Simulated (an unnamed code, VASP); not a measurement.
**TaC (Tantalcarbide) in two plane-wave programs**

One calculation is typed for both programs; each brings its own data sets and cutoff. How far apart do they land? The cell is a member of a volume series, scaled by 1.015 from a relaxed one, so a pressure remains.

Calculated with the unnamed code; plane waves, with VASP 6.6.1 beside it; single point at PBEsol.

## Step 1: The starting structure

The structure is cubic, space group Fm-3m (No. 225). The conventional cell has a = 4.466 Å, b = 4.466 Å, c = 4.466 Å, α = 90.00°, β = 90.00°, γ = 90.00°. Nearest to Ta lie 6 C at 2.23 Å. Nearest to C lie 6 Ta at 2.23 Å. Farther neighbours are not listed.

## Step 2: VASP: single point, PBEsol, volume scaled by 1.015

A single point gives forces, pressure and levels at one fixed geometry, so differences don't come from the geometry; what else differs is listed under the comparison.

Lines of VASP's logs that name or quote its potential files are left out.

The input asks for a relaxation, which ended at its first step since no free force or stress exceeded the threshold; so it serves as a single point.

The input, INCAR:

```
SYSTEM = TaC
PREC = Accurate
ENCUT = 520
EDIFF = 1E-06
NELM = 100
ISMEAR = 1
SIGMA = 0.15
LREAL = .FALSE.
ALGO = Normal
GGA = PS
NBANDS = 13
LASPH = .TRUE.
LORBIT = 11
LWAVE = .FALSE.
LCHARG = .FALSE.
KPAR = 8
IBRION = 2
NSW = 30
ISIF = 4
EDIFFG = -0.01
```

The input, POSCAR:

```
TaC
1.0
    0.0000000000      2.2329554044      2.2329554044
    2.2329554044      0.0000000000      2.2329554044
    2.2329554044      2.2329554044      0.0000000000
Ta C
1 1
Direct
    0.0000000000      0.0000000000      0.0000000000
    0.5000000000      0.5000000000      0.5000000000
```

The input, KPOINTS:

```
Automatic mesh
0
Gamma
18 18 18
0 0 0
```

PAW data sets: Ta_pv and C (PBE family, release 64).

The run is started by

```
$ mpirun -np 8 vasp_std
```

Numbers of over 12 decimals in the logs are rounded to 6 here.

What it wrote:

```text
[banner, memory and clock lines left out]
running    8 mpi-ranks, on    1 nodes
 distrk:  each k-point on    1 cores,    8 groups
 distr:  one band on    1 cores,    1 groups

 POSCAR found type information on POSCAR TaC
 POSCAR found :  2 types and       2 ions
|                                                                             |
|           W    W    AA    RRRRR   N    N  II  N    N   GGGG   !!!           |
|           W    W   A  A   R    R  NN   N  II  NN   N  G    G  !!!           |
|           W    W  A    A  R    R  N N  N  II  N N  N  G       !!!           |
|           W WW W  AAAAAA  RRRRR   N  N N  II  N  N N  G  GGG   !            |
|           WW  WW  A    A  R   R   N   NN  II  N   NN  G    G                |
|           W    W  A    A  R    R  N    N  II  N    N   GGGG   !!!           |
|                                                                             |
|     For optimal performance we recommend to set                             |
|       NCORE = 2 up to number-of-cores-per-socket                            |
|     NCORE specifies how many cores store one orbital (NPAR=cpu/NCORE).      |
|     This setting can greatly improve the performance of VASP for DFT.       |
|     The default, NCORE=1 might be grossly inefficient on modern             |
|     multi-core architectures or massively parallel machines. Do your        |
|     Unfortunately you need to use the default for GW and RPA                |
|     calculations (for HF NCORE is supported but not extensively tested      |
|     yet).                                                                   |
|                                                                             |

|                                                                             |
|               ----> ADVICE to this user running VASP <----                  |
|                                                                             |
|     You enforced a specific xc type in the INCAR file but a different       |
|     [... a line on the potential file left out ...]
|     I HOPE YOU KNOW WHAT YOU ARE DOING!                                     |
|                                                                             |

 LDA part: xc-table for (Slater+PW92), standard interpolation
 POSCAR, INCAR and KPOINTS ok, starting setup
 FFT: planning ... GRIDC
 FFT: planning ... GRID_SOFT
 FFT: planning ... GRID
 WAVECAR not read
 entering main loop
       N       E                     dE             d eps       ncg     rms          rms(c)
DAV:   1     0.796771194783E+02    0.79677E+02   -0.79567E+03  5070   0.113E+03
DAV:   2    -0.240165882452E+02   -0.10369E+03   -0.98826E+02  6260   0.297E+02
DAV:   3    -0.267544822996E+02   -0.27379E+01   -0.27137E+01  6195   0.441E+01
DAV:   4    -0.267717880631E+02   -0.17306E-01   -0.17302E-01  5578   0.385E+00
DAV:   5    -0.267719017981E+02   -0.11373E-03   -0.11373E-03  6130   0.288E-01    0.245E+01
DAV:   6    -0.235903309036E+02    0.31816E+01   -0.84989E+00  5869   0.259E+01    0.917E+00
DAV:   7    -0.235475956066E+02    0.42735E-01   -0.41107E-01  5910   0.493E+00    0.591E+00
DAV:   8    -0.235179466336E+02    0.29649E-01   -0.10933E-01  5995   0.252E+00    0.108E+00
DAV:   9    -0.235132828162E+02    0.46638E-02   -0.13415E-02  5935   0.736E-01    0.128E-01
DAV:  10    -0.235132475439E+02    0.35272E-04   -0.85848E-04  6446   0.350E-01    0.503E-02
DAV:  11    -0.235131785976E+02    0.68946E-04   -0.11183E-04  5970   0.996E-02    0.118E-02
DAV:  12    -0.235131783775E+02    0.22005E-06   -0.16471E-05  6185   0.339E-02    0.478E-03
DAV:  13    -0.235131778137E+02    0.56383E-06   -0.41818E-07  2840   0.655E-03
   1 F= -.23513178E+02 E0= -.23512390E+02  d E =-.235132E+02
 curvature:   0.00 expect dE= 0.000E+00 dE for cont linesearch  0.000E+00
 trial: gam= 0.00000 g(F)=  0.180E-60 g(S)=  0.354E-32 ort = 0.000E+00 (trialstep = 0.100E+01)
 search vector abs. value=  0.100E-09
 reached required accuracy - stopping structural energy minimisation
```

OUTCAR, selected parts (step 2):

```text
ion  position               nearest neighbor table
   1  0.000  0.000  0.000-   2 2.23   2 2.23   2 2.23   2 2.23   2 2.23   2 2.23
   2  0.500  0.500  0.500-   1 2.23   1 2.23   1 2.23   1 2.23   1 2.23   1 2.23

  LATTYP: Found a face centered cubic cell.
 ALAT       =     4.4659108088

 Subroutine GETGRP returns: Found 48 space group operations
 (whereof 48 operations were pure point group operations)

The static configuration has the point symmetry O_h .

 Found    195 irreducible k-points:

   k-points           NKPTS =    195   k-points in BZ     NKDIM =    195   number of bands    NBANDS=     13

   dimension x,y,z NGX =    24 NGY =   24 NGZ =   24
   dimension x,y,z NGXF=    48 NGYF=   48 NGZF=   48

   ENCUT  =  520.0 eV  38.22 Ry    6.18 a.u.   5.87  5.87  5.87*2*pi/ulx,y,z

   NELECT =      15.0000    total number of electrons

 k-points in reciprocal lattice and weights: Automatic mesh
   0.00000000  0.00000000  0.00000000       0.000
   0.05555556  0.00000000  0.00000000       0.001
   0.11111111  0.00000000  0.00000000       0.001
   0.16666667  0.00000000  0.00000000       0.001
   0.22222222  0.00000000  0.00000000       0.001
   0.27777778  0.00000000  0.00000000       0.001
   0.33333333  0.00000000  0.00000000       0.001
   0.38888889  0.00000000  0.00000000       0.001
   0.44444444  0.00000000  0.00000000       0.001
[...]
-0.27777778  0.44444444  0.22222222       0.004
  -0.27777778  0.50000000  0.22222222       0.002

 average (electrostatic) potential at core
       1 -35.1162       2 -46.9926

 E-fermi :   8.1477

 k-point     1 :       0.0000    0.0000    0.0000
  band No.  band energies     occupation
    ...
      6       6.8215      2.00000
      7       6.8215      2.00000
      8       7.7362      2.00073
      9       7.7362      2.00073
     10       7.7362      2.00073
     11       8.7972     -0.00000
     12       8.7972     -0.00000
     13      14.6902      0.00000

 k-point     2 :       0.0556    0.0000    0.0000
  band No.  band energies     occupation
    ...
      6       6.6515      2.00000
      7       6.6515      2.00000
      8       7.3606      2.00000
      9       7.3606      2.00000
     10       8.0294      1.97431
     11       9.5156     -0.00000
     12       9.5156     -0.00000
     13      14.8637      0.00000

 k-point     3 :       0.1111    0.0000    0.0000
  band No.  band energies     occupation
    ...
      5       5.4597      2.00000
      6       5.9352      2.00000
      7       5.9352      2.00000
      8       7.4179      2.00000
      9       7.4179      2.00000
     10       8.4032     -0.03684
     11      10.6861     -0.00000
     12      10.6861     -0.00000
     13      15.3288      0.00000

  Total       -0.6967786     -0.6967786     -0.6967786      0.0000000      0.0000000     -0.0000000
  in kB      -50.1343302    -50.1343302    -50.1343302      0.0000000      0.0000000     -0.0000000
  external PRESSURE =     -50.1343302 kB  Pullay stress =       0.0000000 kB

  energy-cutoff  :      520.00
  volume of cell :       22.27
      direct lattice vectors                 reciprocal lattice vectors
     0.000000000  2.232955404  2.232955404    -0.223918489  0.223918489  0.223918489
     2.232955404  0.000000000  2.232955404     0.223918489 -0.223918489  0.223918489
     2.232955404  2.232955404  0.000000000     0.223918489  0.223918489 -0.223918489

 POSITION                                       TOTAL-FORCE (eV/Angst)
 -----------------------------------------------------------------------------------
      0.00000      0.00000      0.00000        -0.000000      0.000000     -0.000000
      2.23296      2.23296      2.23296         0.000000     -0.000000      0.000000
 -----------------------------------------------------------------------------------
    total drift:                                0.000000     -0.000000     -0.000000

  FREE ENERGIE OF THE ION-ELECTRON SYSTEM (eV)
  ---------------------------------------------------
  free  energy   TOTEN  =       -23.5131778137 eV

  energy  without entropy=      -23.5108135626  energy(sigma->0) =      -23.51238973

 reached required accuracy - stopping structural energy minimisation

 total charge
# of ion       s       p       d       tot
------------------------------------------
    1        0.300   6.271   2.389   8.959
    2        0.858   1.567   0.000   2.425
--------------------------------------------------
tot          1.158   7.837   2.389  11.384

[... 3 further parts left out ...]
```

CONTCAR:

```
TaC
   1.00000000000000
     0.0000000000000000    2.2329554044000002    2.2329554044000002
     2.2329554044000002    0.0000000000000000    2.2329554044000002
     2.2329554044000002    2.2329554044000002    0.0000000000000000
  Ta              C
     1     1
Direct
     0.0000000000000000    0.0000000000000000    0.0000000000000000
     0.5000000000000000    0.5000000000000000    0.5000000000000000
```

This run has no spin polarisation. Its electron count is odd, so without a moment it is a metal by construction. The run keeps the 48 symmetry operations of its start, so it cannot find a distortion of lower symmetry.

## Step 3: unnamed code: single point, PBEsol, volume scaled by 1.015

The unnamed code runs on its default PAW (the set named soft_2) files.

The same cell, functional, mesh and smearing now go to the unnamed code, which takes its cutoff from its data sets.

The input, input.yaml:

```yaml
crystal:
  lattice:
    - [0.0, 2.2329554, 2.2329554]
    - [2.2329554, 0.0, 2.2329554]
    - [2.2329554, 2.2329554, 0.0]
  atoms:
    - { symbol: Ta, position: [0.0, 0.0, 0.0] }
    - { symbol: C, position: [0.5, 0.5, 0.5] }
hamiltonian:
  xc: pbesol
  pseudopotentials: { kind: paw }
kpoints:
  mp_grid: { grid: [18, 18, 18] }
scf:
  occupations: { method: methfessel_paxton, width: 0.15 }
  n_extra_bands: 4
output:
  forces: true
  stress: true
  eigenvalues: true
```

The run is started by

```
$ dft run input.yaml --threads 2 --pin off --max-ram 4608MiB --backend cpu --events-out ev --progress --plain --runs-dir out
```

What it wrote:

```text
scf.n_extra_bands = 4 over 9 filled bands (N_el = 17.0): the run solves 13 bands
Engine: dft, aarch64-unknown-linux-gnu
Pseudopotentials: kind: paw
Pseudopotential: Ta, paw, valence charge 13, recommended cutoff 420 eV (normal), Ta.paw
Pseudopotential: C, paw, valence charge 4, recommended cutoff 420 eV (normal), C.paw
Functional definition: PBEsol
  exchange = pbesol_x
  correlation = pbesol_c
Crystal: 2 atoms, lattice volume = 22.267 Å³
Basis set: ecut = 420 eV, 411 PW (Γ), exchange–correlation on 48×48×48 points (8 copies of the dense FFT grid, shifted against one another)
Bands: 13, of which v1, the nominal top of the filled ones, is band 9 counted from 1 (8 counted from 0)
Symmetry: 48 space group operations
Space group: Fm-3m (ITA 225), of the structure as read, at distance tolerance 2.8e-5 Å
k-points: 195 of 5832
Non-local potential: Ta, projectors of the file, l = 0: 3, l = 1: 2, l = 2: 2, l = 3: 1
Non-local potential: C, projectors of the file, l = 0: 2, l = 1: 2, l = 2: 1
PAW form: soft (Blöchl's): semilocal exchange-correlation on the pseudo side does not see the compensation charge
PAW frozen core: Ta, regenerated for the run's functional, and the local potential with it (the file was generated under x = pbe(κ = 0.804, μ = 0.219515), c = pbe(β = 0.066725))
PAW frozen core: C, regenerated for the run's functional, and the local potential with it (the file was generated under x = pbe(κ = 0.804, μ = 0.219515), c = pbe(β = 0.066725))
PAW one-centre angular grid: Ta, 590 points (default); XC on 64 Gauss nodes
PAW one-centre angular grid: C, 110 points (default); XC on 64 Gauss nodes
Initial density: superposition of atomic densities (neutral atoms: chi_scale 0, normalization atom), corrected by the library's trained network
Initial wavefunctions: pseudopotential atomic-orbital guess
Functional: x = pbesol(κ = 0.804, μ = 0.123457), c = pbesol(β = 0.046)
SCF iter   1: F=—  HF=-10054.537345 eV  |F-HF|=—  |Δ(HF+E_count)|=         —  Δρ=8.59e-3  dr2=1.97e-2  ethr=1.77e-3  ⟨swp⟩=5.2  Hψ=12883  notcnv=0
preconditioner: auto → none  [metal: Δε(μ)=0.004 eV  Ē_g=10.204 eV  σ=0.150 eV  W_gap=0.02  n_scr=8 (ndim 8)  ℏωp=23.6 eV  f_vac=0.000  D(μ)=1.13/eV (n_scr^D=14)  sad-step TF]
SCF iter   2: F=—  HF=-10054.534755 eV  |F-HF|=—  |Δ(HF+E_count)|=   2.59e-3  S|Δr|=    0.00e0  Δρ=5.58e-3  dr2=8.84e-3  ethr=1.16e-4  ⟨swp⟩=1.0  Hψ=4095  notcnv=0
SCF iter   3: F=—  HF=-10054.532750 eV  |F-HF|=—  |Δ(HF+E_count)|=   2.00e-3  S|Δr|=    0.00e0  Δρ=6.15e-4  dr2=4.50e-5  ethr=5.20e-5  ⟨swp⟩=2.1  Hψ=3115  notcnv=0
SCF iter   4: F=—  HF=-10054.532726 eV  |F-HF|=—  |Δ(HF+E_count)|=   2.44e-5  S|Δr|=    0.00e0  Δρ=1.37e-4  dr2=2.35e-6  ethr=2.65e-7  ⟨swp⟩=2.6  Hψ=4236  notcnv=0
SCF iter   5: F=-10054.532725 eV  HF=-10054.532725 eV  |F-HF|=4.41e-8  |Δ(HF+E_count)|=   6.25e-7  S|Δr|=    0.00e0  Δρ=1.82e-5  dr2=5.94e-8  ethr=5.88e-10  ⟨swp⟩=5.1  Hψ=11793  notcnv=0
SCF 1 converged in 5 iterations: F = -10054.532725 eV  dr2 = 5.94e-8
  greatest PAW one-centre occupation: 1.000 electrons in one spin orbital (limit 2), on the Ta atom at site 0 (counted from 0), in its partial waves of l = 0
SCF converged after 5 iterations
Stability not checked: this state was not tested for a lower state beside it, because cold or Methfessel-Paxton smearing, or corrected tetrahedra, fill the levels in a way that the test cannot read (fill_not_monotonic; see scf.lower_state_search)
Free energy (F): -10054.532725 eV
Harris-Foulkes:  -10054.532725 eV  (|F-HF|=4.41e-8)
Internal energy: -10054.530380 eV  (E = F + TS)
E sigma→0 (E₀):  -10054.532139 eV
Entropy (-TS):   -0.002346 eV (-1.173 meV/atom)
Fermi energy:    19.685545 eV
--- Per-component energies (eV) ---
  E_band       = -68.834806
  E_kinetic    = 456.043045
  E_local      = -559.274947  (includes V_loc(G=0)·N_el)
  E_nonlocal   = 43.563981
  E_hartree    = 188.964335
  E_xc         = -266.063401
  E_vxc        = -264.940811  (∫ρ·V_xc dr)
  E_paw        = -8367.842423  (= ΣΔE_a)
  E_vpaw       = -122.154006  (= ΣTr[D̂ρ^β])
  E_aug_tail   = 0.000150  (compensation charges beyond the density's cutoff)
  E_ewald      = -1550.155866
  E_core_change = 0.234747  (= ΣΔE_core)
  E_smearing   = -0.002346  (= −TS)
  E_closure    = 0.000000  (closes the sum)
  Σ components = -10054.532725   (vs F -10054.532725, Δ=0.00e0)
--- Forces (eV/Å), atoms counted from 1 ---
  atom   1  Ta    -0.00000000     0.00000000    -0.00000000
  atom   2  C      0.00000000     0.00000000     0.00000000
  max |Σ_I F_I| component: 2.56e-30 eV/Å
--- Stress (GPa, compression-positive) ---
       -5.794911       0.000000       0.000000
        0.000000      -5.794911       0.000000
        0.000000       0.000000      -5.794911
  P = ⅓ Tr σ = -5.7949 GPa (-57.949 kbar)
--- Band table (eV; the first three rows and the last of 195) ---
  k-point 0: bands = [... 5 lower, 18.3652, 18.3652, 18.3652, 19.2614, 19.2614, 19.2614, 20.3459, 20.3459]
  k-point 1: bands = [... 5 lower, 17.8795, 18.1918, 18.1918, 18.8977, 18.8977, 19.5572, 21.0539, 21.0539]
  k-point 2: bands = [... 5 lower, 16.9995, 17.4745, 17.4745, 18.9605, 18.9605, 19.9323, 22.2168, 22.2168]
  k-point 194: bands = [... 5 lower, 14.5367, 14.7245, 14.7562, 20.7942, 21.8117, 23.7793, 24.5575, 26.0767]
```

The job ended after 3 s (2 threads of Arm Neoverse N1, shared host; peak memory 0.33 GiB; 5.3 s of CPU time).

The column dr2 measures how far the density is from self-consistency, as an energy; F and HF (Harris–Foulkes) agree once it is small.

The run ends at a pressure of -5.79 GPa.

## Step 4: Side by side

Known differences besides the potentials themselves: the data sets hold 17 valence electrons in the unnamed code (default PAW (the set named soft_2) files) and 15 in VASP; the cutoff is 420 eV in the unnamed code and 520 eV in VASP; the unnamed code makes its cores anew for this functional, VASP keeps those of its PBE data sets. Total energies have different zeros and are not compared.

Both answers:

| quantity | unnamed code | VASP | difference |
| --- | --- | --- | --- |
| pressure (GPa) | -5.79 | -5.01 | -0.78 |
| pressure without the unnamed code's Pulay correction (GPa) | -6.09 | -5.01 | -1.08 |

The unnamed code's pressure holds a Pulay correction of 0.29 GPa; VASP's holds none.

## Step 5: Summary of results

```json
{
  "difference in pressure (single point, PBEsol, volume scaled by 1.015)": "-0.78 GPa"
}
```

What this shows: The difference in pressure is -0.78 GPa (single point, PBEsol, volume scaled by 1.015), within the 1 GPa picked in this series as the mark of a large difference. 1 further run of this series is not shown here. Such differences can come from data sets, numerical settings and the points named under the comparisons, not from the functional's error against experiment.

[Lines on the potential files, build, host, timing and source positions are cut from VASP's logs without a mark.]

[Logs are printed without paths, hosts, clocks, repeated set-up lines and the standing remarks that a program may print on its own settings, such as how far it seeks lower states.]

[Hosts, paths, dates, database ids (printed as entryN), source tags and the programs' standing remarks are cut or masked in the printed files.]
